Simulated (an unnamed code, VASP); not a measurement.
# Cross-check of AgBr between VASP and the unnamed code, part 2 of 2

Aim: how closely do two programs agree when they are given the same cell, functional and k mesh? The cell is taken from a series of VASP runs on this material, whose earlier steps may have relaxed, scaled or displaced it; both programs get it as it stands.

VASP 6.6.1 and the unnamed code.

So far: The structure; VASP: zone-centre phonons, LDA.

**3. The unnamed code: zone-centre phonons, LDA**

Level of this step: the unnamed code beside VASP: Kohn-Sham DFT, plane waves, LDA (unnamed code).

The unnamed code runs on its default PAW (the set named soft_2) files.

The same cell, functional (in two slightly different forms) and mesh now go to the unnamed code, which takes its cutoff from its data sets.

The input, input.yaml:

```yaml
crystal:
  lattice:
    - [0.0, 3.119896, 3.119896]
    - [3.119896, 0.0, 3.119896]
    - [3.119896, 3.119896, 0.0]
  atoms:
    - { symbol: Ag, position: [0.0, 0.0, 0.0] }
    - { symbol: Br, position: [0.75, 0.75, 0.75] }
hamiltonian:
  xc: lda
  pseudopotentials: { kind: paw }
kpoints:
  mp_grid: { grid: [12, 12, 12] }
scf:
  occupations: { method: fixed }
phonons:
  method: dfpt
  qpoints: [[0, 0, 0]]
  dielectric: true
  rigid_motions: translations
```

The run is started by

```
> dft run input.yaml --threads 4 --pin off --max-ram 9216MiB --backend cpu --events-out ev --progress --plain --runs-dir out
```

Numbers of over 12 decimals in the logs are rounded to 6 here.

Log:

```text
Engine: dft, aarch64-unknown-linux-gnu
Pseudopotentials: kind: paw
Pseudopotential: Ag, paw, valence charge 19, recommended cutoff 420 eV (normal), Ag.paw
Pseudopotential: Br, paw, valence charge 7, recommended cutoff 420 eV (normal), Br.paw
Functional definition: SPW92
  exchange = slater_x
  correlation = pw_c
Crystal: 2 atoms, lattice volume = 60.737 Å³
Basis set: ecut = 420 eV, 1243 PW (Γ), exchange–correlation on 60×60×60 points (8 copies of the dense FFT grid, shifted against one another)
Bands: 17, of which v1, the nominal top of the filled ones, is band 13 counted from 1 (12 counted from 0)
Symmetry: 24 space group operations
k-points: 280 of 1728 (irreducible under 4 space group operations, time reversal used)
Non-local potential: Ag, projectors of the file, l = 0: 3, l = 1: 2, l = 2: 2, l = 3: 1
Non-local potential: Br, projectors of the file, l = 0: 2, l = 1: 2, l = 2: 2
PAW form: soft (Blöchl's): semilocal exchange-correlation on the pseudo side does not see the compensation charge
PAW frozen core: Ag, regenerated for the run's functional, and the local potential with it (the file was generated under x = pbe(κ = 0.804, μ = 0.219515), c = pbe(β = 0.066725))
PAW frozen core: Br, regenerated for the run's functional, and the local potential with it (the file was generated under x = pbe(κ = 0.804, μ = 0.219515), c = pbe(β = 0.066725))
PAW one-centre angular grid: Ag, 590 points (default); XC on 64 Gauss nodes
PAW one-centre angular grid: Br, 110 points (default); XC on 64 Gauss nodes
Initial density: superposition of atomic densities (neutral atoms: chi_scale 0, normalization atom), corrected by the library's trained network
Initial wavefunctions: pseudopotential atomic-orbital guess
Functional: x = slater, c = lda
SCF iter   1: F=—  HF=-10152.346259 eV  |F-HF|=—  |Δ(HF+E_count)|=         —  Δρ=7.96e-3  dr2=3.42e-2  ethr=1.77e-3  ⟨swp⟩=5.1  Hψ=19915  notcnv=0  defer=552
preconditioner: auto → none  [insulator: Δε(μ)=0.676 eV  Ē_g=10.006 eV  n_scr=14 (ndim 8)  ℏωp=20.2 eV  f_vac=0.194  ε∞_Penn≈5.1]
SCF iter   2: F=—  HF=-10152.340042 eV  |F-HF|=—  |Δ(HF+E_count)|=   6.22e-3  Δρ=3.98e-3  dr2=6.47e-3  ethr=1.31e-4  ⟨swp⟩=2.3  Hψ=10087  notcnv=0  defer=558
SCF iter   3: F=—  HF=-10152.338267 eV  |F-HF|=—  |Δ(HF+E_count)|=   1.77e-3  Δρ=1.63e-3  dr2=8.30e-4  ethr=2.49e-5  ⟨swp⟩=2.7  Hψ=8514  notcnv=0  defer=558
SCF iter   4: F=—  HF=-10152.338092 eV  |F-HF|=—  |Δ(HF+E_count)|=   1.76e-4  Δρ=4.62e-4  dr2=9.41e-5  ethr=3.19e-6  ⟨swp⟩=2.2  Hψ=6613  notcnv=0  defer=558
SCF iter   5: F=—  HF=-10152.338068 eV  |F-HF|=—  |Δ(HF+E_count)|=   2.33e-5  Δρ=5.02e-5  dr2=8.21e-7  ethr=3.62e-7  ⟨swp⟩=2.0  Hψ=6864  notcnv=0  defer=66
SCF iter   6: F=—  HF=-10152.338064 eV  |F-HF|=—  |Δ(HF+E_count)|=   4.78e-6  Δρ=8.50e-6  dr2=2.83e-8  ethr=3.16e-9  ⟨swp⟩=2.5  Hψ=8125  notcnv=0  defer=9
SCF iter   7: F=—  HF=-10152.338064 eV  |F-HF|=—  |Δ(HF+E_count)|=   2.39e-9  Δρ=1.01e-6  dr2=4.02e-10  ethr=1.09e-10  ⟨swp⟩=2.5  Hψ=7331  notcnv=0  defer=9
SCF iter   8: F=-10152.338064 eV  HF=-10152.338064 eV  |F-HF|=9.09e-12  |Δ(HF+E_count)|=  6.37e-11  Δρ=1.49e-7  dr2=1.13e-11  ethr=1.00e-12  ⟨swp⟩=9.0  Hψ=29620  notcnv=0
SCF 1 converged in 8 iterations: F = -10152.338064 eV  dr2 = 1.13e-11
  greatest PAW one-centre occupation: 1.002 electrons in one spin orbital (limit 2), on the Ag atom at site 0 (counted from 0), in its partial waves of l = 0
NSCF: frozen V_eff on 1 k-points
DFPT response loops at Γ: preconditioner auto → none (the input reference at scf.mixing.eps_inf says where Resta's filter doesn't serve); β = 0.50; Broyden in place of MSR1
── the response to a field inside a basis, on 12×12×12 k-points: an SCF that follows is theirs, and a resumed run solves both again ──
Bands: 14, of which v1, the nominal top of the filled ones, is band 13 counted from 1 (12 counted from 0)
k-points: 182 of 1728 (irreducible under 6 space group operations, time reversal used)
Initial density: handed on by an earlier stage of this run
Initial wavefunctions: pseudopotential atomic-orbital guess (no wavefunctions were taken with the density)
Eigensolver: Dense (182 Hₖ)
SCF iter   1: F=—  HF=-10152.335712 eV  |F-HF|=—  |Δ(HF+E_count)|=         —  Δρ=1.58e-4  dr2=1.85e-6  ethr=1.00e-1
preconditioner: auto → none  [insulator: Δε(μ)=0.907 eV  Ē_g=7.563 eV  n_scr=14 (ndim 8)  ℏωp=20.2 eV  f_vac=0.185  ε∞_Penn≈8.1]
SCF iter   2: F=—  HF=-10152.335712 eV  |F-HF|=—  |Δ(HF+E_count)|=   4.12e-7  Δρ=7.80e-5  dr2=7.11e-7  ethr=7.11e-9
SCF iter   3: F=—  HF=-10152.335713 eV  |F-HF|=—  |Δ(HF+E_count)|=   2.70e-7  Δρ=3.08e-5  dr2=2.57e-7  ethr=2.73e-9
SCF iter   4: F=-10152.335713 eV  HF=-10152.335713 eV  |F-HF|=4.60e-9  |Δ(HF+E_count)|=   4.86e-8  Δρ=4.16e-6  dr2=7.05e-9  ethr=9.88e-10
SCF 1 converged in 4 iterations: F = -10152.335713 eV  dr2 = 7.05e-9
DFPT response loops at Γ: mixed as the last ones told, above
SCF converged after 8 iterations
Free energy (F): -10152.338064 eV
Harris-Foulkes:  -10152.338064 eV  (|F-HF|=9.09e-12)
Internal energy: -10152.338064 eV  (E = F + TS)
E sigma→0 (E₀):  -10152.338064 eV
Fermi energy:    4.634485 eV
--- Per-component energies (eV) ---
  E_band       = -448.674059
  E_kinetic    = 660.845478
  E_local      = -3862.991957  (includes V_loc(G=0)·N_el)
  E_nonlocal   = 161.132287
  E_hartree    = 1679.097515
  E_xc         = -442.209762
  E_vxc        = -336.040418  (∫ρ·V_xc dr)
  E_paw        = -5933.997057  (= ΣΔE_a)
  E_vpaw       = -429.814967  (= ΣTr[D̂ρ^β])
  E_aug_tail   = 0.000258  (compensation charges beyond the density's cutoff)
  E_ewald      = -2415.146144
  E_core_change = 0.931319  (= ΣΔE_core)
  E_smearing   = -0.000000  (= −TS)
  E_closure    = 0.000000  (closes the sum)
  Σ components = -10152.338064   (vs F -10152.338064, Δ=0.00e0)
--- Band table (eV; the first three rows and the last of 280) ---
  k-point 0: bands = [... 9 lower, 2.1841, 4.6345, 4.6345, 4.6345, 5.4212, 11.7041, 11.7041, 11.7041]
  k-point 1: bands = [... 9 lower, 2.1819, 4.3130, 4.5948, 4.5948, 5.7744, 11.4869, 11.7762, 11.7762]
  k-point 2: bands = [... 9 lower, 2.1791, 3.7902, 4.4859, 4.4859, 6.3694, 11.0953, 11.9479, 11.9479]
  k-point 279: bands = [... 9 lower, 2.3947, 2.4785, 2.7180, 3.4017, 9.7013, 10.2597, 11.5740, 12.5306]
--- Phonons (Γ-DFPT): 2 representative perturbations + reference, on 280 of 1728 k-points (Σ response iterations 6) ---
  k mesh reduced under 4 symmetry operations, with k and −k counted as one. Each operation leaves every solved perturbation unchanged. A smaller set is not considered because the run solves the response to a homogeneous field
  ASR residual: 1.793e-4 → 0.000e0 eV/Å²; symmetrization residual: 3.556e-6 eV/Å²
  ASR residual per site (eV/Å²): 1.08e-4 1.79e-4
  Γ frequencies (cm⁻¹): 0.00 0.00 0.00 94.28 94.28 94.28
  ε∞ (high-frequency dielectric tensor):
        5.042001     0.000000    -0.000000
        0.000000     5.042001     0.000000
       -0.000000     0.000000     5.042001
  ε⁰ (static dielectric tensor: ions relaxed, cell fixed):
        8.602414    -0.000000    -0.000000
       -0.000000     8.602414     0.000000
       -0.000000     0.000000     8.602414
  ε⁰ − ε∞ (ionic part):
        3.560414    -0.000000    -0.000000
       -0.000000     3.560414     0.000000
       -0.000000     0.000000     3.560414
  softest optical mode at Γ: 94.28 cm⁻¹; the repairs (sum rule, projections) moved no ω² at Γ by more than (0.83 cm⁻¹)²
  Born effective charges Z* (e; rows j = field, columns β = displacement):
    site 0:
         1.33910   -0.00000   -0.00000
         0.00000    1.33910    0.00000
         0.00000    0.00000    1.33910
    site 1:
        -1.33910    0.00000    0.00000
        -0.00000   -1.33910   -0.00000
        -0.00000   -0.00000   -1.33910
  Z* charge neutrality: 2.968e-4 e pre-enforcement
  solved inside a basis spanned on kpoints, on 12×12×12 k-points, its susceptibility summed on 16×16×16: ε∞ is read to err by 1.3e-2, Z* by 2.0e-2 e (field_mesh: kpoints solves on kpoints); Z* is corrected for what the basis lacks
  optical modes at Γ without the LO–TO term, one row a degenerate level:
      ω (cm⁻¹)  modes    IR ((D/Å)²/amu)
         94.28      3             2.7038
  optical modes at Γ + LO–TO along q̂ = [1.0000, 0.0000, 0.0000]:
      ω (cm⁻¹)  modes    IR ((D/Å)²/amu)
         94.28      2             1.8026
        123.15      1             0.9013
  optical modes at Γ + LO–TO along q̂ = [0.0000, 1.0000, 0.0000]:
      ω (cm⁻¹)  modes    IR ((D/Å)²/amu)
         94.28      2             1.8026
        123.15      1             0.9013
  optical modes at Γ + LO–TO along q̂ = [0.0000, 0.0000, 1.0000]:
      ω (cm⁻¹)  modes    IR ((D/Å)²/amu)
         94.28      2             1.8026
        123.15      1             0.9013
--- Phonons (arbitrary-q DFPT): 1 explicit q-point ---
  q = [0, 0, 0] (of the zone-centre solve; hermiticity 4.74e-6, symmetrization 1.82e-12): -0.00 0.00 0.00 94.28 94.28 94.28
  sum rule: each row above includes the acoustic sum rule's correction from the zone centre's row sums; it moved no ω² by more than (0.78 cm⁻¹)²
```

It took 47 s on 4 threads of Arm Neoverse V2, shared host; peak memory 1.1 GiB; 2.9 min of CPU time.

**4. Side by side**

Known differences besides the potentials themselves: the two LDA forms differ slightly; the data sets hold 26 valence electrons in the unnamed code (default PAW (the set named soft_2) files) and 18 in VASP; the cutoff is 420 eV in the unnamed code and 400 eV in VASP; VASP's log shows a relativistic correction to its local exchange, the unnamed code's none. Total energies have different zeros and are not compared.

The two programs side by side:

```tsv
quantity	unnamed code	VASP	difference
ε∞ xx	5.04	5.01	+0.67 %
ε∞ yy	5.04	5.01	+0.67 %
ε∞ zz	5.04	5.01	+0.67 %
Born charge of Ag1 (mean of the diagonal) (e)	1.34	1.33	+0.01
Born charge of Br2 (mean of the diagonal) (e)	-1.34	-1.33	-0.01
optical mode 1 to 3 (cm⁻¹)	94.3	95.7	-1.50 %
```

Modes are paired by rising frequency and degeneracy, not by their patterns, so a pair may still set unlike modes beside each other.

**5. Results**

```json
{
  "r.m.s. difference of the optical zone-centre modes, each program's sorted by frequency (zone-centre phonons, LDA)": "1.4 cm⁻¹",
  "difference in optical mode 1 to 3 (zone-centre phonons, LDA)": "-1.5 %"
}
```

The r.m.s. difference of the optical zone-centre modes, each program's sorted by frequency is 1.4 cm⁻¹ (zone-centre phonons, LDA). Among the rows given in per cent, the largest difference of the zone-centre phonons, LDA pair is in optical mode 1 to 3, -1.5 %. Such differences can come from data sets, numerical settings and the points named under the comparisons, not from the functional's error against experiment.

[Lines on the potential files, build, host, timing and source positions are cut from VASP's logs without a mark.]

[Logs are printed without paths, hosts, clocks, repeated set-up lines and the standing remarks that a program may print on its own settings, such as how far it seeks lower states.]

[Hosts, paths, dates, database ids (printed as entryN), source tags and the programs' standing remarks are cut or masked in the printed files.]
